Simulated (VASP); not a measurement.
# MnI2 in VASP: a series of runs

The runs below take MnI2 through density of states, with PBE, PBE+U.

All numbers are computed with VASP 6.6.1; they aren't measurements. Logs are shortened: lines on timing, memory, paths and dates and some standing lists are left out, and cuts for length are marked.

## Step 1: The slab as given

The cell holds a slab with vacuum, 6 atoms: a = 4.160 Å, b = 4.160 Å, c = 25.230 Å, α = 90.00°, β = 90.00°, γ = 120.00°.

## Step 2: Density of states, PBE, collinear spin, antiferromagnetic start

Contents of POSCAR:

```
MnI2
1.0
    4.1600018707      0.0000000000      0.0000000000
   -2.0800009353      3.6026672998      0.0000000000
    0.0000000000      0.0000000000     25.2300000000
I Mn
4 2
Direct
    0.6666666667      0.3333333334      0.2972651605
    0.3333333333      0.6666666666      0.4324217202
    0.6666666667      0.3333333334      0.5675782798
    0.3333333333      0.6666666666      0.7027348395
    0.0000000000      0.0000000000      0.3648434403
    0.0000000000      0.0000000000      0.6351565597
```

Contents of INCAR.step1:

```
PREC = Accurate ; ENCUT = 520
EDIFF = 1E-6 ; ISMEAR = -1
SIGMA = 0.05 ; LREAL = F
LASPH = T ; NELM = 120
ALGO = Fast ; ISIF = 2
LWAVE = F ; LCHARG = T
ISPIN = 2 ; MAGMOM = 0 0 0 0 4 -4
LMAXMIX = 4 ; LDIPOL = T
IDIPOL = 3 ; DIPOL = 0.5 0.5 0.500
GGA = PE
```

Contents of KPOINTS.step1:

```
regular mesh
0
Gamma
  5 5 1
```

Contents of INCAR.step2:

```
PREC = Accurate ; ENCUT = 520
EDIFF = 1E-6 ; ISMEAR = 0
SIGMA = 0.05 ; LREAL = F
LASPH = T ; NELM = 120
ALGO = Fast ; ISIF = 2
LWAVE = F ; LCHARG = F
ISPIN = 2 ; MAGMOM = 0 0 0 0 4 -4
LORBIT = 11 ; LMAXMIX = 4
LDIPOL = T ; IDIPOL = 3
DIPOL = 0.5 0.5 0.500 ; GGA = PE
NEDOS = 1001 ; ICHARG = 11
```

Contents of KPOINTS.step2:

```
regular mesh
0
Gamma
  8 8 1
```

Potentials or basis: VASP PAW PBE potentials, release 64 (I, Mn_pv).

Run with:

```
cat potpaw_PBE.64/I/POTCAR potpaw_PBE.64/Mn_pv/POTCAR > POTCAR
cp INCAR.step1 INCAR
cp KPOINTS.step1 KPOINTS
mpirun -np 1 vasp_std > vasp.out
cp INCAR.step2 INCAR
cp KPOINTS.step2 KPOINTS
mpirun -np 1 vasp_std > vasp.out
```

OUTCAR:

```text
PREC = Accurate
   ENCUT = 520
   EDIFF = 1E-6
   ISMEAR = 0
   LREAL = F
   LASPH = T
   NELM = 120
   ISIF = 2
   ISPIN = 2
   LORBIT = 11
   GGA = PE
   ICHARG = 11

 ion  position               nearest neighbor table
   1  0.667  0.333  0.297-   5 2.95   5 2.95   5 2.95
   2  0.333  0.667  0.432-   5 2.95   5 2.95   5 2.95
   3  0.667  0.333  0.568-   6 2.95   6 2.95   6 2.95
   4  0.333  0.667  0.703-   6 2.95   6 2.95   6 2.95
   5  0.000  0.000  0.365-   1 2.95   1 2.95   1 2.95   2 2.95   2 2.95   2 2.95
   6  0.000  0.000  0.635-   4 2.95   4 2.95   4 2.95   3 2.95   3 2.95   3 2.95

  LATTYP: Found a hexagonal cell.
 ALAT       =     4.1600018707
 C/A-ratio  =     6.0649011188

  Lattice vectors:

 A1 = (   4.1600018707,   0.0000000000,   0.0000000000)
 A2 = (  -2.0800009353,   3.6026672998,   0.0000000000)
 A3 = (   0.0000000000,   0.0000000000,  25.2300000000)

Analysis of symmetry for initial positions (statically):
=====================================================================
 Subroutine PRICEL returns:
 Original cell was already a primitive cell.

 Routine SETGRP: Setting up the symmetry group for a
 hexagonal supercell.

 Subroutine GETGRP returns: Found 12 space group operations
 (whereof 12 operations were pure point group operations)
 out of a pool of 24 trial point group operations.

The static configuration has the point symmetry D_3d.

Analysis of symmetry for dynamics (positions and initial velocities):
=====================================================================
 Subroutine PRICEL returns:
 Original cell was already a primitive cell.

 Routine SETGRP: Setting up the symmetry group for a
 hexagonal supercell.

 Subroutine GETGRP returns: Found 12 space group operations
 (whereof 12 operations were pure point group operations)
 out of a pool of 24 trial point group operations.

The dynamic configuration has the point symmetry D_3d.

Analysis of structural, dynamic, and magnetic symmetry:
=====================================================================
 Subroutine PRICEL returns:
 Original cell was already a primitive cell.

 Routine SETGRP: Setting up the symmetry group for a
 hexagonal supercell.

 Subroutine GETGRP returns: Found 12 space group operations
 (whereof 12 operations were pure point group operations)
 out of a pool of 24 trial point group operations.

The overall configuration has the point symmetry D_3d.

 Subroutine INISYM returns: Found 12 space group operations
 (whereof 12 operations are pure point group operations),
 and found     1 'primitive' translations

----------------------------------------------------------------------------------------

                                     Primitive cell

  volume of cell :     378.1246

  direct lattice vectors                    reciprocal lattice vectors
     4.160001871  0.000000000  0.000000000     0.240384507  0.138786060  0.000000000
    -2.080000935  3.602667300  0.000000000     0.000000000  0.277572120  0.000000000
     0.000000000  0.000000000 25.230000000     0.000000000  0.000000000  0.039635355

  length of vectors
     4.160001871  4.160001871 25.230000000     0.277572120  0.277572120  0.039635355

  position of ions in fractional coordinates (direct lattice)
     0.666666667  0.333333333  0.297265160
     0.333333333  0.666666667  0.432421720
     0.666666667  0.333333333  0.567578280
     0.333333333  0.666666667  0.702734840
     0.000000000  0.000000000  0.364843440
     0.000000000  0.000000000  0.635156560

  ion indices of the primitive-cell ions
   primitive index   ion index
                 1           1
                 2           2
                 3           3
                 4           4
                 5           5
[... 34 lines left out ...]
  0.500000 -0.000000  0.000000      3.000000
  0.125000  0.125000  0.000000      6.000000
  0.250000  0.125000  0.000000     12.000000
  0.375000  0.125000  0.000000     12.000000
  0.250000  0.250000  0.000000      6.000000
  0.375000  0.250000  0.000000      6.000000
   k-points           NKPTS =     10   k-points in BZ     NKDIM =     10   number of bands    NBANDS=     32
   number of dos      NEDOS =   1001   number of ions     NIONS =      6
   total plane-waves  NPLWV = 196608
   dimension x,y,z NGX =    32 NGY =   32 NGZ =  192
   dimension x,y,z NGXF=    64 NGYF=   64 NGZF=  384
   ions per type =               4   2
   NGX,Y,Z   is equivalent  to a cutoff of  12.79, 12.79, 12.65 a.u.
   NGXF,Y,Z  is equivalent  to a cutoff of  25.58, 25.58, 25.30 a.u.
 SYSTEM =  unknown system
   PREC   = accura    normal or accurate (medium, high low for compatibility)
   ISTART =      0    job   : 0-new  1-cont  2-samecut
   ICHARG =     11    charge: 1-file 2-atom 10-const
   ISPIN  =      2    spin polarized calculation?
   LNONCOLLINEAR =      F non collinear calculations
   LSORBIT =      F    spin-orbit coupling
   LASPH  =      T    aspherical Exc in radial PAW
   ENCUT  =  520.0 eV  38.22 Ry    6.18 a.u.   7.73  7.73 46.91*2*pi/ulx,y,z
   NELM   =    120;   NELMIN=  2; NELMDL=  0     # of ELM steps
   EDIFF  = 0.1E-05   stopping-criterion for ELM
   LREAL  =      F    real-space projection
   EDIFFG = 0.1E-04   stopping-criterion for IOM
   NSW    =      0    number of steps for IOM
   IBRION =     -1    ionic relax: 0-MD 1-quasi-New 2-CG
   NFREE  =      0    steps in history (QN), initial steepest desc. (CG)
   ISIF   =      2    stress and relaxation
   ISYM   =      2    0-nonsym 1-usesym 2-fastsym
   POTIM  = 0.5000    time-step for ionic-motion
   TEBEG  =    0.0;   TEEND  =   0.0 temperature during run
   PSTRESS=    0.0 pullay stress
   NELECT =      54.0000    total number of electrons
   NUPDOWN=      -1.0000    fix difference up-down
   EMIN   =  10.00;   EMAX   =-10.00  energy-range for DOS
   EFERMI =   0.00;   METHOD = LEGACY
   ISMEAR =     0;   SIGMA  =   0.05  broadening in eV -4-tet -1-fermi 0-gaus
   EFERMI_NEDOS =   21; number of points for ismear=-14 and -15
   IALGO  =     68    algorithm
   IMIX   =      4    mixing-type and parameters
     AMIX     =   0.40;   BMIX     =  1.00
     AMIX_MAG =   1.60;   BMIX_MAG =  1.00
  volume/ion in A,a.u.               =      63.02       425.29
  Fermi-wavevector in a.u.,A,eV,Ry     =   0.855712  1.617062  9.962778  0.732244
  Thomas-Fermi vector in A             =   1.972503
   LORBIT       =     11    0 simple, 1 ext, 2 COOP (PROOUT), +10 PAW based schemes
   GGA     = PE    functional components
   LHFCALC =     F    Hartree Fock is set to
   AEXX    =    0.0000 exact exchange contribution
   IVDW    =     0    specifies the selected vdW correction
   LEPSILON=     F    determine dielectric tensor
   LRPA    =     F    only Hartree local field effects (RPA)
 spin polarized calculation
 RMM-DIIS sequential band-by-band and
 Gauss-broadening in eV      SIGMA  =   0.05
  energy-cutoff  :      520.00
  volume of cell :      378.12
 maximum number of plane-waves:     10227
 NGX is ok and might be reduce to    32

 number of electron      54.0000001 magnetization       0.0000000

 dipolmoment           0.000000      0.000000     -0.000000 electrons x Angstroem

 Free energy of the ion-electron system (eV)
  ---------------------------------------------------
  ext. energy  EPLUGINS =         0.00000000
  ---------------------------------------------------
  free energy    TOTEN  =       -26.69888821 eV

  energy without entropy =      -26.69888821  energy(sigma->0) =      -26.69888821

 E-fermi :  -0.4570     XC(G=0):  -4.9964

 val. band max:       -0.6743947410   @ k =   0.0000   0.0000   0.0000
 cond. band min:       0.5420098446   @ k =   0.5000  -0.0000   0.0000
 fundamental gap:      1.2164045856
 Fermi energy:        -0.4570005090

 spin component 1

 k-point     1 :       0.0000    0.0000    0.0000
  band No.  band energies     occupation
      1     -50.8476      1.00000
      2     -50.8476      1.00000
      3     -50.8381      1.00000
      4     -46.1614      1.00000
      5     -46.1614      1.00000
      6     -46.1497      1.00000
[... 339 lines left out ...]
     31       1.5322      0.00000
     32       1.6723      0.00000
 Fermi energy:        -0.4570005090

 spin component 2

 k-point     1 :       0.0000    0.0000    0.0000
  band No.  band energies     occupation
      1     -50.8476      1.00000
      2     -50.8476      1.00000
      3     -50.8381      1.00000
      4     -46.1614      1.00000
      5     -46.1614      1.00000
      6     -46.1497      1.00000
[... 339 lines left out ...]
     31       1.5322      0.00000
     32       1.6723      0.00000

------------------------ aborting loop because EDIFF is reached ----------------------------------------

 vacuum level on the upper side and lower side of the slab       (xc-potential included)        -0.001        -0.001

  FORCE on cell =-STRESS in cart. coord.  units (eV):
  Direction    XX          YY          ZZ          XY          YZ          ZX
  --------------------------------------------------------------------------------------
  -------------------------------------------------------------------------------------
  Total       -0.7340107     -0.7340107     -1.2568433     -0.0000000      0.0000000     -0.0000000
  in kB       -3.1101263     -3.1101263     -5.3254557     -0.0000000      0.0000000     -0.0000000
  external PRESSURE =      -3.8485695 kB  Pullay stress =       0.0000000 kB

 VOLUME and BASIS-vectors are now :
 -----------------------------------------------------------------------------
  energy-cutoff  :      520.00
  volume of cell :      378.12
      direct lattice vectors                 reciprocal lattice vectors
     4.160001871  0.000000000  0.000000000     0.240384507  0.138786060  0.000000000
    -2.080000935  3.602667300  0.000000000     0.000000000  0.277572120  0.000000000
     0.000000000  0.000000000 25.230000000     0.000000000  0.000000000  0.039635355

 POSITION                                       TOTAL-FORCE (eV/Angst)
 -----------------------------------------------------------------------------------
      2.08000      1.20089      7.50000         0.000000      0.000000      0.258069
      0.00000      2.40178     10.91000        -0.000000      0.000000     -0.374484
      2.08000      1.20089     14.32000         0.000000     -0.000000      0.374484
      0.00000      2.40178     17.73000        -0.000000      0.000000     -0.258069
      0.00000      0.00000      9.20500         0.000000      0.000000     -0.015604
      0.00000      0.00000     16.02500         0.000000      0.000000      0.015604
 -----------------------------------------------------------------------------------
    total drift:                               -0.000000     -0.000000     -0.000000

  FREE ENERGIE OF THE ION-ELECTRON SYSTEM (eV)
  ---------------------------------------------------
  free  energy   TOTEN  =       -26.6988882068 eV

  energy  without entropy=      -26.6988882068  energy(sigma->0) =      -26.69888821

 vacuum level on the upper side and lower side of the slab         4.886         4.886

 total charge

# of ion       s       p       d       tot
------------------------------------------
    1        1.509   2.778   0.016   4.303
    2        1.511   2.776   0.017   4.304
    3        1.511   2.776   0.017   4.304
    4        1.509   2.778   0.016   4.303
    5        0.202   6.130   4.905  11.237
    6        0.202   6.130   4.905  11.237
--------------------------------------------------
tot          6.444  23.368   9.878  39.689

 magnetization (x)

# of ion       s       p       d       tot
------------------------------------------
    1        0.008   0.081   0.004   0.094
    2        0.008   0.080   0.004   0.092
    3       -0.008  -0.080  -0.004  -0.092
    4       -0.008  -0.081  -0.004  -0.094
    5        0.039   0.025   4.324   4.388
    6       -0.039  -0.025  -4.324  -4.388
--------------------------------------------------
tot          0.000   0.000   0.000   0.000
```

Wall time 6.2 min (1 thread of Intel Xeon Platinum 8488C (Sapphire Rapids), shared host); peak memory 0.66 GiB.

Results:

| Property | Result |
| --- | --- |
| Net moment | 0.00 μB per cell |
| Site moments | I +0.09, -0.09; Mn +4.39, -4.39 μB |
| Valence electrons inside the program's atomic spheres | I 4.30; Mn 11.24 |

States per cell in windows of 1 eV (zero at the valence-band top; states under -8 eV left out):
```tsv
from (eV)	up	down	Mn5_d_up	Mn6_d_down	Mn5_d_down	Mn6_d_up	I1_p_down	I4_p_up
-8.0	0.00	0.00	0.00	0.00	0.00	0.00	0.00	0.00
-7.0	0.00	0.00	0.00	0.00	0.00	0.00	0.00	0.00
-6.0	0.00	0.00	0.00	0.00	0.00	0.00	0.00	0.00
-5.0	0.82	0.82	0.06	0.06	0.00	0.00	0.01	0.01
-4.0	4.60	4.60	1.25	1.25	0.02	0.02	0.28	0.28
-3.0	4.99	4.99	2.20	2.20	0.06	0.06	0.36	0.36
-2.0	4.22	4.22	0.44	0.44	0.19	0.19	0.64	0.64
-1.0	2.34	2.34	0.64	0.64	0.01	0.01	0.06	0.06
0.0	0.03	0.03	0.01	0.01	0.00	0.00	0.00	0.00
1.0	2.97	2.97	0.00	0.00	2.42	2.42	0.03	0.03
2.0	2.03	2.03	0.00	0.00	1.56	1.56	0.09	0.09
3.0	0.00	0.00	0.00	0.00	0.00	0.00	0.00	0.00
4.0	0.00	0.00	0.00	0.00	0.00	0.00	0.00	0.00
```

 Spin-orbit coupling is left out, which matters for the levels of I.

## Step 3: Density of states, PBE+U, collinear spin, antiferromagnetic start

POSCAR is that of step 2.

INCAR.step1: that of step 2 with these lines changed.

```diff
@@ -7,3 +7,6 @@
 ISPIN = 2 ; MAGMOM = 0 0 0 0 4 -4
-LMAXMIX = 4 ; LDIPOL = T
+LMAXMIX = 4 ; LDAU = T
+LDAUTYPE = 2 ; LDAUL = -1 2
+LDAUU = 0 2 ; LDAUJ = 0 0
+LDAUPRINT = 1 ; LDIPOL = T
 IDIPOL = 3 ; DIPOL = 0.5 0.5 0.500
```

KPOINTS.step1 is that of step 2.

INCAR.step2: that of step 2 with these lines changed.

```diff
@@ -8,2 +8,5 @@
 LORBIT = 11 ; LMAXMIX = 4
+LDAU = T ; LDAUTYPE = 2
+LDAUL = -1 2 ; LDAUU = 0 2
+LDAUJ = 0 0 ; LDAUPRINT = 1
 LDIPOL = T ; IDIPOL = 3
```

KPOINTS.step2 is that of step 2.

Potentials or basis: VASP PAW PBE potentials, release 64 (I, Mn_pv).

Run with:

```
cat potpaw_PBE.64/I/POTCAR potpaw_PBE.64/Mn_pv/POTCAR > POTCAR
cp INCAR.step1 INCAR
cp KPOINTS.step1 KPOINTS
mpirun -np 1 vasp_std > vasp.out
cp INCAR.step2 INCAR
cp KPOINTS.step2 KPOINTS
mpirun -np 1 vasp_std > vasp.out
```

Wall time 7.1 min (1 thread of Intel Xeon Platinum 8488C (Sapphire Rapids), shared host); peak memory 0.66 GiB.

It converged, with:

- Net moment: 0.00 μB per cell
- Site moments: I +0.07, +0.06, -0.06, -0.07; Mn +4.50, -4.50 μB
- Valence electrons inside the program's atomic spheres: I 4.31; Mn 11.22

Levels at points of the mesh, in eV from the valence-band top:
Spin up:
```tsv
k point	band 25	band 26	band 27	band 28	band 29	band 30
(0.00, 0.00, 0.00)	-0.50	0.00	0.00	2.39	2.39	2.45
(0.50, 0.00, 0.00)	-1.39	-0.50	-0.24	2.00	2.79	2.81
```
Spin down:
```
           k point  band 24  band 25  band 26  band 27  band 28  band 29  band 30  band 31
(0.00, 0.00, 0.00)    -0.50    -0.50     0.00     0.00     2.39     2.39     2.45     3.14
(0.50, 0.00, 0.00)    -1.55    -1.39    -0.50    -0.24     2.00     2.79     2.81     2.91
```

States per cell in windows of 0.5 eV (zero at the valence-band top; states under -8 eV left out):
```tsv
from (eV)	up	down	Mn5_d_up	Mn6_d_down	Mn5_d_down	Mn6_d_up	I1_p_down	I4_p_up
-8.0	0.00	0.00	0.00	0.00	0.00	0.00	0.00	0.00
-7.5	0.00	0.00	0.00	0.00	0.00	0.00	0.00	0.00
-7.0	0.00	0.00	0.00	0.00	0.00	0.00	0.00	0.00
-6.5	0.00	0.00	0.00	0.00	0.00	0.00	0.00	0.00
-6.0	0.00	0.00	0.00	0.00	0.00	0.00	0.00	0.00
-5.5	0.00	0.00	0.00	0.00	0.00	0.00	0.00	0.00
-5.0	0.00	0.00	0.00	0.00	0.00	0.00	0.00	0.00
-4.5	0.72	0.72	0.20	0.20	0.00	0.00	0.00	0.00
-4.0	3.03	3.03	1.66	1.66	0.00	0.00	0.05	0.05
-3.5	3.25	3.25	1.69	1.69	0.01	0.01	0.18	0.18
-3.0	1.37	1.37	0.45	0.45	0.01	0.01	0.09	0.09
-2.5	1.46	1.46	0.14	0.14	0.02	0.02	0.16	0.16
-2.0	2.18	2.18	0.09	0.09	0.06	0.06	0.33	0.33
-1.5	2.35	2.35	0.05	0.05	0.10	0.10	0.43	0.43
-1.0	1.28	1.28	0.13	0.13	0.02	0.02	0.10	0.10
-0.5	1.30	1.30	0.23	0.23	0.00	0.00	0.01	0.01
0.0	0.04	0.04	0.01	0.01	0.00	0.00	0.00	0.00
0.5	0.00	0.00	0.00	0.00	0.00	0.00	0.00	0.00
1.0	0.00	0.00	0.00	0.00	0.00	0.00	0.00	0.00
1.5	0.01	0.01	0.00	0.00	0.01	0.01	0.00	0.00
2.0	0.79	0.79	0.00	0.00	0.56	0.56	0.01	0.01
2.5	2.60	2.60	0.00	0.00	2.05	2.05	0.03	0.03
3.0	1.59	1.59	0.00	0.00	1.18	1.18	0.05	0.05
3.5	0.00	0.00	0.00	0.00	0.00	0.00	0.00	0.00
4.0	0.00	0.00	0.00	0.00	0.00	0.00	0.00	0.00
4.5	0.00	0.00	0.00	0.00	0.00	0.00	0.00	0.00
```

Eigenvalues of the final occupation matrices:
```csv
site,spin,trace,eigenvalues
site 5 d,1,4.67,0.93 0.93 0.93 0.95 0.95
site 5 d,2,0.23,0.01 0.01 0.01 0.09 0.09
site 6 d,1,0.23,0.01 0.01 0.01 0.09 0.09
site 6 d,2,4.67,0.93 0.93 0.93 0.95 0.95
```

(Part 1 of 2 ends here.)
